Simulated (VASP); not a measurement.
# Li3Au (Fm-3m) in VASP: relaxation of the atoms with r2SCAN

Aim: the relaxation of the atoms of Li3Au with r2SCAN.

All numbers are computed with VASP 6.6.1; they aren't measurements. Logs are shortened: lines on timing, memory, paths and dates and some standing lists are left out, and cuts for length are marked.

**1. The cell of the first run**

Symmetry: Fm-3m, No. 225, cubic system. The conventional cell has a = 6.381 Å, b = 6.381 Å, c = 6.381 Å, α = 90.00°, β = 90.00°, γ = 90.00°. Within 3.6 Å of Li (site symmetry -43m) lie 10 Li at 2.76 to 3.19 Å and 4 Au at 2.76 Å. Within 3.6 Å of Li (site symmetry m-3m) lie 8 Li at 2.76 Å and 6 Au at 3.19 Å. Within 3.6 Å of Au (site symmetry m-3m) lie 14 Li at 2.76 to 3.19 Å.

**2. Relaxation of the atoms, r2SCAN**

Contents of POSCAR:

```
Li3Au
1.0
    0.0000000000      3.1903971900      3.1903971900
    3.1903971900      0.0000000000      3.1903971900
    3.1903971900      3.1903971900      0.0000000000
Li Au
3 1
Direct
    0.2500000000      0.2500000000      0.2500000000
    0.7500000000      0.7500000000      0.7500000000
    0.5000000000      0.5000000000      0.5000000000
    0.0000000000      0.0000000000      0.0000000000
```

Contents of INCAR.step1:

```
ALGO = Normal
EDIFF = 1E-4
ENCUT = 520
GGA = PE
ISMEAR = -1
LASPH = True
LCHARG = False
LREAL = False
LWAVE = True
NELM = 60
PREC = Accurate
SIGMA = 0.1
```

Contents of INCAR.step2:

```
ALGO = Normal
EDIFF = 1E-6
EDIFFG = -0.01
ENCUT = 520
IBRION = 2
ISIF = 2
ISMEAR = -1
ISTART = 1
LASPH = True
LCHARG = False
LMIXTAU = True
LREAL = False
LWAVE = False
METAGGA = R2SCAN
NELM = 60
NSW = 50
PREC = Accurate
SIGMA = 0.1
```

Contents of KPOINTS:

```
k-points
0
Gamma
  9 9 9
```

Potentials or basis: VASP PAW PBE potentials, release 64 (Li_sv, Au).

The run is started by

```sh
> cat potpaw_PBE.64/Li_sv/POTCAR potpaw_PBE.64/Au/POTCAR > POTCAR
> cp INCAR.step1 INCAR
> mpirun -np 1 vasp_std > vasp.out
> cp INCAR.step2 INCAR
> mpirun -np 1 vasp_std > vasp.out
```

OUTCAR:

```text
EDIFF = 1E-6
   EDIFFG = -0.01
   ENCUT = 520
   IBRION = 2
   ISIF = 2
   ISMEAR = -1
   ISTART = 1
   LASPH = True
   LREAL = False
   METAGGA = R2SCAN
   NELM = 60
   NSW = 50
   PREC = Accurate

 ion  position               nearest neighbor table
   1  0.250  0.250  0.250-   4 2.76   4 2.76   4 2.76   4 2.76
   2  0.750  0.750  0.750-   4 2.76   4 2.76   4 2.76   4 2.76
   3  0.500  0.500  0.500-
   4  0.000  0.000  0.000-   2 2.76   2 2.76   2 2.76   1 2.76   2 2.76   1 2.76   1 2.76   1 2.76

  LATTYP: Found a face centered cubic cell.
 ALAT       =     6.3807943800

  Lattice vectors:

 A1 = (   0.0000000000,   3.1903971900,   3.1903971900)
 A2 = (   3.1903971900,   0.0000000000,   3.1903971900)
 A3 = (   3.1903971900,   3.1903971900,   0.0000000000)

Analysis of symmetry for initial positions (statically):
=====================================================================
 Subroutine PRICEL returns:
 Original cell was already a primitive cell.

 Routine SETGRP: Setting up the symmetry group for a
 face centered cubic supercell.

 Subroutine GETGRP returns: Found 48 space group operations
 (whereof 48 operations were pure point group operations)
 out of a pool of 48 trial point group operations.

The static configuration has the point symmetry O_h .

Analysis of symmetry for dynamics (positions and initial velocities):
=====================================================================
 Subroutine PRICEL returns:
 Original cell was already a primitive cell.

 Routine SETGRP: Setting up the symmetry group for a
 face centered cubic supercell.

 Subroutine GETGRP returns: Found 48 space group operations
 (whereof 48 operations were pure point group operations)
 out of a pool of 48 trial point group operations.

The dynamic configuration has the point symmetry O_h .

 Subroutine INISYM returns: Found 48 space group operations
 (whereof 48 operations are pure point group operations),
 and found     1 'primitive' translations

----------------------------------------------------------------------------------------

                                     Primitive cell

  volume of cell :      64.9478

  direct lattice vectors                    reciprocal lattice vectors
     0.000000000  3.190397190  3.190397190    -0.156720299  0.156720299  0.156720299
     3.190397190  0.000000000  3.190397190     0.156720299 -0.156720299  0.156720299
     3.190397190  3.190397190  0.000000000     0.156720299  0.156720299 -0.156720299

  length of vectors
     4.511902975  4.511902975  4.511902975     0.271447520  0.271447520  0.271447520

  position of ions in fractional coordinates (direct lattice)
     0.250000000  0.250000000  0.250000000
     0.750000000  0.750000000  0.750000000
     0.500000000  0.500000000  0.500000000
     0.000000000  0.000000000  0.000000000

  ion indices of the primitive-cell ions
   primitive index   ion index
                 1           1
                 2           2
                 3           3
                 4           4

----------------------------------------------------------------------------------------

 KPOINTS: k-points

Automatic generation of k-mesh.
 Grid dimensions read from file:
 generate k-points for:    9    9    9

 Generating k-lattice:

  Cartesian coordinates                     Fractional coordinates (reciprocal lattice)
    -0.017413367  0.017413367  0.017413367     0.111111111  0.000000000  0.000000000
     0.017413367 -0.017413367  0.017413367     0.000000000  0.111111111  0.000000000
     0.017413367  0.017413367 -0.017413367     0.000000000  0.000000000  0.111111111

  Length of vectors
     0.030160836  0.030160836  0.030160836

  Shift w.r.t. Gamma in fractional coordinates (k-lattice)
     0.000000000  0.000000000  0.000000000

 Subroutine IBZKPT returns following result:
 ===========================================

 Found     35 irreducible k-points:

 Following reciprocal coordinates:
            Coordinates               Weight
  0.000000  0.000000  0.000000      1.000000
  0.111111  0.000000  0.000000      8.000000
  0.222222  0.000000  0.000000      8.000000
  0.333333  0.000000  0.000000      8.000000
  0.444444  0.000000  0.000000      8.000000
  0.111111  0.111111  0.000000      6.000000
[... 16 lines left out ...]
 -0.333333  0.333333  0.000000     12.000000
  0.444444  0.444444  0.000000      6.000000
 [... further k-points ...]
   k-points           NKPTS =     35   k-points in BZ     NKDIM =     35   number of bands    NBANDS=     14
   number of dos      NEDOS =    301   number of ions     NIONS =      4
   total plane-waves  NPLWV =  46656
   dimension x,y,z NGX =    36 NGY =   36 NGZ =   36
   dimension x,y,z NGXF=    72 NGYF=   72 NGZF=   72
   ions per type =               3   1
   NGX,Y,Z   is equivalent  to a cutoff of  13.26, 13.26, 13.26 a.u.
   NGXF,Y,Z  is equivalent  to a cutoff of  26.53, 26.53, 26.53 a.u.
 SYSTEM =  unknown system
   PREC   = accura    normal or accurate (medium, high low for compatibility)
   ISTART =      1    job   : 0-new  1-cont  2-samecut
   ICHARG =      0    charge: 1-file 2-atom 10-const
   ISPIN  =      1    spin polarized calculation?
   LNONCOLLINEAR =      F non collinear calculations
   LSORBIT =      F    spin-orbit coupling
   LASPH  =      T    aspherical Exc in radial PAW
   ENCUT  =  520.0 eV  38.22 Ry    6.18 a.u.   8.39  8.39  8.39*2*pi/ulx,y,z
   NELM   =     60;   NELMIN=  2; NELMDL=  0     # of ELM steps
   EDIFF  = 0.1E-05   stopping-criterion for ELM
   LREAL  =      F    real-space projection
   EDIFFG = -.1E-01   stopping-criterion for IOM
   NSW    =     50    number of steps for IOM
   IBRION =      2    ionic relax: 0-MD 1-quasi-New 2-CG
   NFREE  =      1    steps in history (QN), initial steepest desc. (CG)
   ISIF   =      2    stress and relaxation
   ISYM   =      2    0-nonsym 1-usesym 2-fastsym
   POTIM  = 0.5000    time-step for ionic-motion
   TEBEG  =    0.0;   TEEND  =   0.0 temperature during run
   PSTRESS=    0.0 pullay stress
   NELECT =      20.0000    total number of electrons
   NUPDOWN=      -1.0000    fix difference up-down
   EMIN   =  10.00;   EMAX   =-10.00  energy-range for DOS
   EFERMI =   0.00;   METHOD = LEGACY
   ISMEAR =    -1;   SIGMA  =   0.10  broadening in eV -4-tet -1-fermi 0-gaus
   EFERMI_NEDOS =   21; number of points for ismear=-14 and -15
   IALGO  =     38    algorithm
   IMIX   =      4    mixing-type and parameters
     AMIX     =   0.40;   BMIX     =  1.00
     AMIX_MAG =   1.60;   BMIX_MAG =  1.00
  volume/ion in A,a.u.               =      16.24       109.57
  Fermi-wavevector in a.u.,A,eV,Ry     =   1.105512  2.089115 16.628449  1.222156
  Thomas-Fermi vector in A             =   2.242000
   LORBIT       =      0    0 simple, 1 ext, 2 COOP (PROOUT), +10 PAW based schemes
   METAGGA = R2SCAN    functional components
   LHFCALC =     F    Hartree Fock is set to
   AEXX    =    0.0000 exact exchange contribution
   IVDW    =     0    specifies the selected vdW correction
   LEPSILON=     F    determine dielectric tensor
   LRPA    =     F    only Hartree local field effects (RPA)
 conjugate gradient relaxation of ions
 non-spin polarized calculation
  energy-cutoff  :      520.00
  volume of cell :       64.95
 maximum number of plane-waves:      1807
 NGX is ok and might be reduce to    36
   NGX = 17   NGY = 17   NGZ = 17

 number of electron      19.9999981 magnetization

 Free energy of the ion-electron system (eV)
  ---------------------------------------------------
  ext. energy  EPLUGINS =         0.00000000
  ---------------------------------------------------
  free energy    TOTEN  =       -59.35929613 eV

  energy without entropy =      -59.31653567  energy(sigma->0) =      -59.33791590

 E-fermi :   3.3449     XC(G=0):  -9.6113

 val. band max:        3.3014974015   @ k =  -0.3333   0.3333   0.1111
 cond. band min:       3.3476481240   @ k =  -0.4444   0.4444   0.1111
 fundamental gap:      0.0461507225
 Fermi energy:         3.3448707050

 k-point     1 :       0.0000    0.0000    0.0000
  band No.  band energies     occupation
      1     -44.8743      2.00000
      2     -44.1854      2.00000
      3     -44.1737      2.00000
      4      -2.9115      2.00000
      5      -1.3038      2.00000
      6      -1.3038      2.00000
      7      -1.3037      2.00000
      8      -0.9457      2.00000
      9      -0.9457      2.00000
     10       7.4756      0.00000
     11       7.4756      0.00000
     12       7.4759      0.00000
     13       9.4718      0.00000
     14       9.4720      0.00000

 k-point     2 :       0.1111    0.0000    0.0000
  band No.  band energies     occupation
      1     -44.8741      2.00000
      2     -44.1850      2.00000
      3     -44.1740      2.00000
      4      -2.7964      2.00000
      5      -1.2941      2.00000
      6      -1.2803      2.00000
      7      -1.2802      2.00000
      8      -0.9566      2.00000
      9      -0.9566      2.00000
     10       6.1832      0.00000
     11       7.2735      0.00000
     12       7.2738      0.00000
     13       9.7770      0.00000
     14       9.7776      0.00000

 k-point     3 :       0.2222    0.0000    0.0000
  band No.  band energies     occupation
      1     -44.8739      2.00000
      2     -44.1840      2.00000
      3     -44.1751      2.00000
      4      -2.4761      2.00000
      5      -1.2426      2.00000
      6      -1.2409      2.00000
      7      -1.2408      2.00000
      8      -0.9600      2.00000
      9      -0.9600      2.00000
     10       4.3200      0.00012
     11       6.9211      0.00000
     12       6.9214      0.00000
     13       9.1883      0.00000
     14       9.1888      0.00000
[... 324 lines left out ...]
 k-point    23 :      -0.3333    0.3333    0.0000
  band No.  band energies     occupation
      1     -44.8732      2.00000
      2     -44.1797      2.00000
      3     -44.1796      2.00000
      4      -1.4720      2.00000
      5      -1.1255      2.00000
      6      -1.0409      2.00000
      7      -0.9928      2.00000
      8      -0.9446      2.00000
      9      -0.4900      2.00000
     10       2.4851      1.99963
     11       2.7611      1.99419
     12       4.6883      0.00000
     13       8.4974      0.00000
     14      11.2318      0.00000

 k-point    24 :       0.4444    0.4444    0.0000
  band No.  band energies     occupation
      1     -44.8731      2.00000
      2     -44.1818      2.00000
      3     -44.1775      2.00000
      4      -1.6952      2.00000
      5      -1.3024      2.00000
      6      -0.8626      2.00000
      7      -0.8626      2.00000
      8      -0.7993      2.00000
      9      -0.2046      2.00000
     10       2.2427      1.99997
     11       3.5301      0.27127
     12       3.5303      0.27077
     13       7.3827      0.00000
     14       9.8403      0.00000

 [... further k-points ...]
[... 5 lines left out ...]
  --------------------------------------------------------------------------------------
  -------------------------------------------------------------------------------------
  Total       -0.9395816     -0.9395816     -0.9395816      0.0000000      0.0000000      0.0000000
  in kB      -23.1782606    -23.1782606    -23.1782606      0.0000000      0.0000000      0.0000000
  external PRESSURE =     -23.1782606 kB  Pullay stress =       0.0000000 kB

 VOLUME and BASIS-vectors are now :
 -----------------------------------------------------------------------------
  energy-cutoff  :      520.00
  volume of cell :       64.95
      direct lattice vectors                 reciprocal lattice vectors
     0.000000000  3.190397190  3.190397190    -0.156720299  0.156720299  0.156720299
     3.190397190  0.000000000  3.190397190     0.156720299 -0.156720299  0.156720299
     3.190397190  3.190397190  0.000000000     0.156720299  0.156720299 -0.156720299

 POSITION                                       TOTAL-FORCE (eV/Angst)
 -----------------------------------------------------------------------------------
      1.59520      1.59520      1.59520         0.000000     -0.000000      0.000000
      4.78560      4.78560      4.78560        -0.000000      0.000000     -0.000000
      3.19040      3.19040      3.19040         0.000000      0.000000      0.000000
      0.00000      0.00000      0.00000         0.000000      0.000000      0.000000
 -----------------------------------------------------------------------------------
    total drift:                               -0.000000      0.000000      0.000000

  FREE ENERGIE OF THE ION-ELECTRON SYSTEM (eV)
  ---------------------------------------------------
  free  energy   TOTEN  =       -59.3592961280 eV

  energy  without entropy=      -59.3165356685  energy(sigma->0) =      -59.33791590

 reached required accuracy - stopping structural energy minimisation
```

It took 4.2 min on 1 thread of Oxide Virtual Turin-like, shared host; peak memory 0.19 GiB.

Results:

| Quantity | Value |
| --- | --- |
| Free energy | -59.3593 eV |
| Band gap on the k mesh | zero (bands 10 and 11 overlap by 4.71 eV) |

Final structure:
```
CELL_PARAMETERS angstrom
0.00000 3.19040 3.19040
3.19040 0.00000 3.19040
3.19040 3.19040 0.00000
ATOMIC_POSITIONS crystal
Li 0.25000 0.25000 0.25000
Li 0.75000 0.75000 0.75000
Li 0.50000 0.50000 0.50000
Au 0.00000 0.00000 0.00000
```

Caveat: the cutoff is under 1.25 times the usual one of these potentials, so pressure, stress and relaxed cells hold a basis-set (Pulay) error; the relaxation stopped at its first step, so nothing moved; the PAW data sets were made with another functional, which shifts forces and pressure a little; spin-orbit coupling is left out, which moves the levels of the heavy elements.

The gap in the log of VASP goes by the Fermi energy; the results here count the filled bands.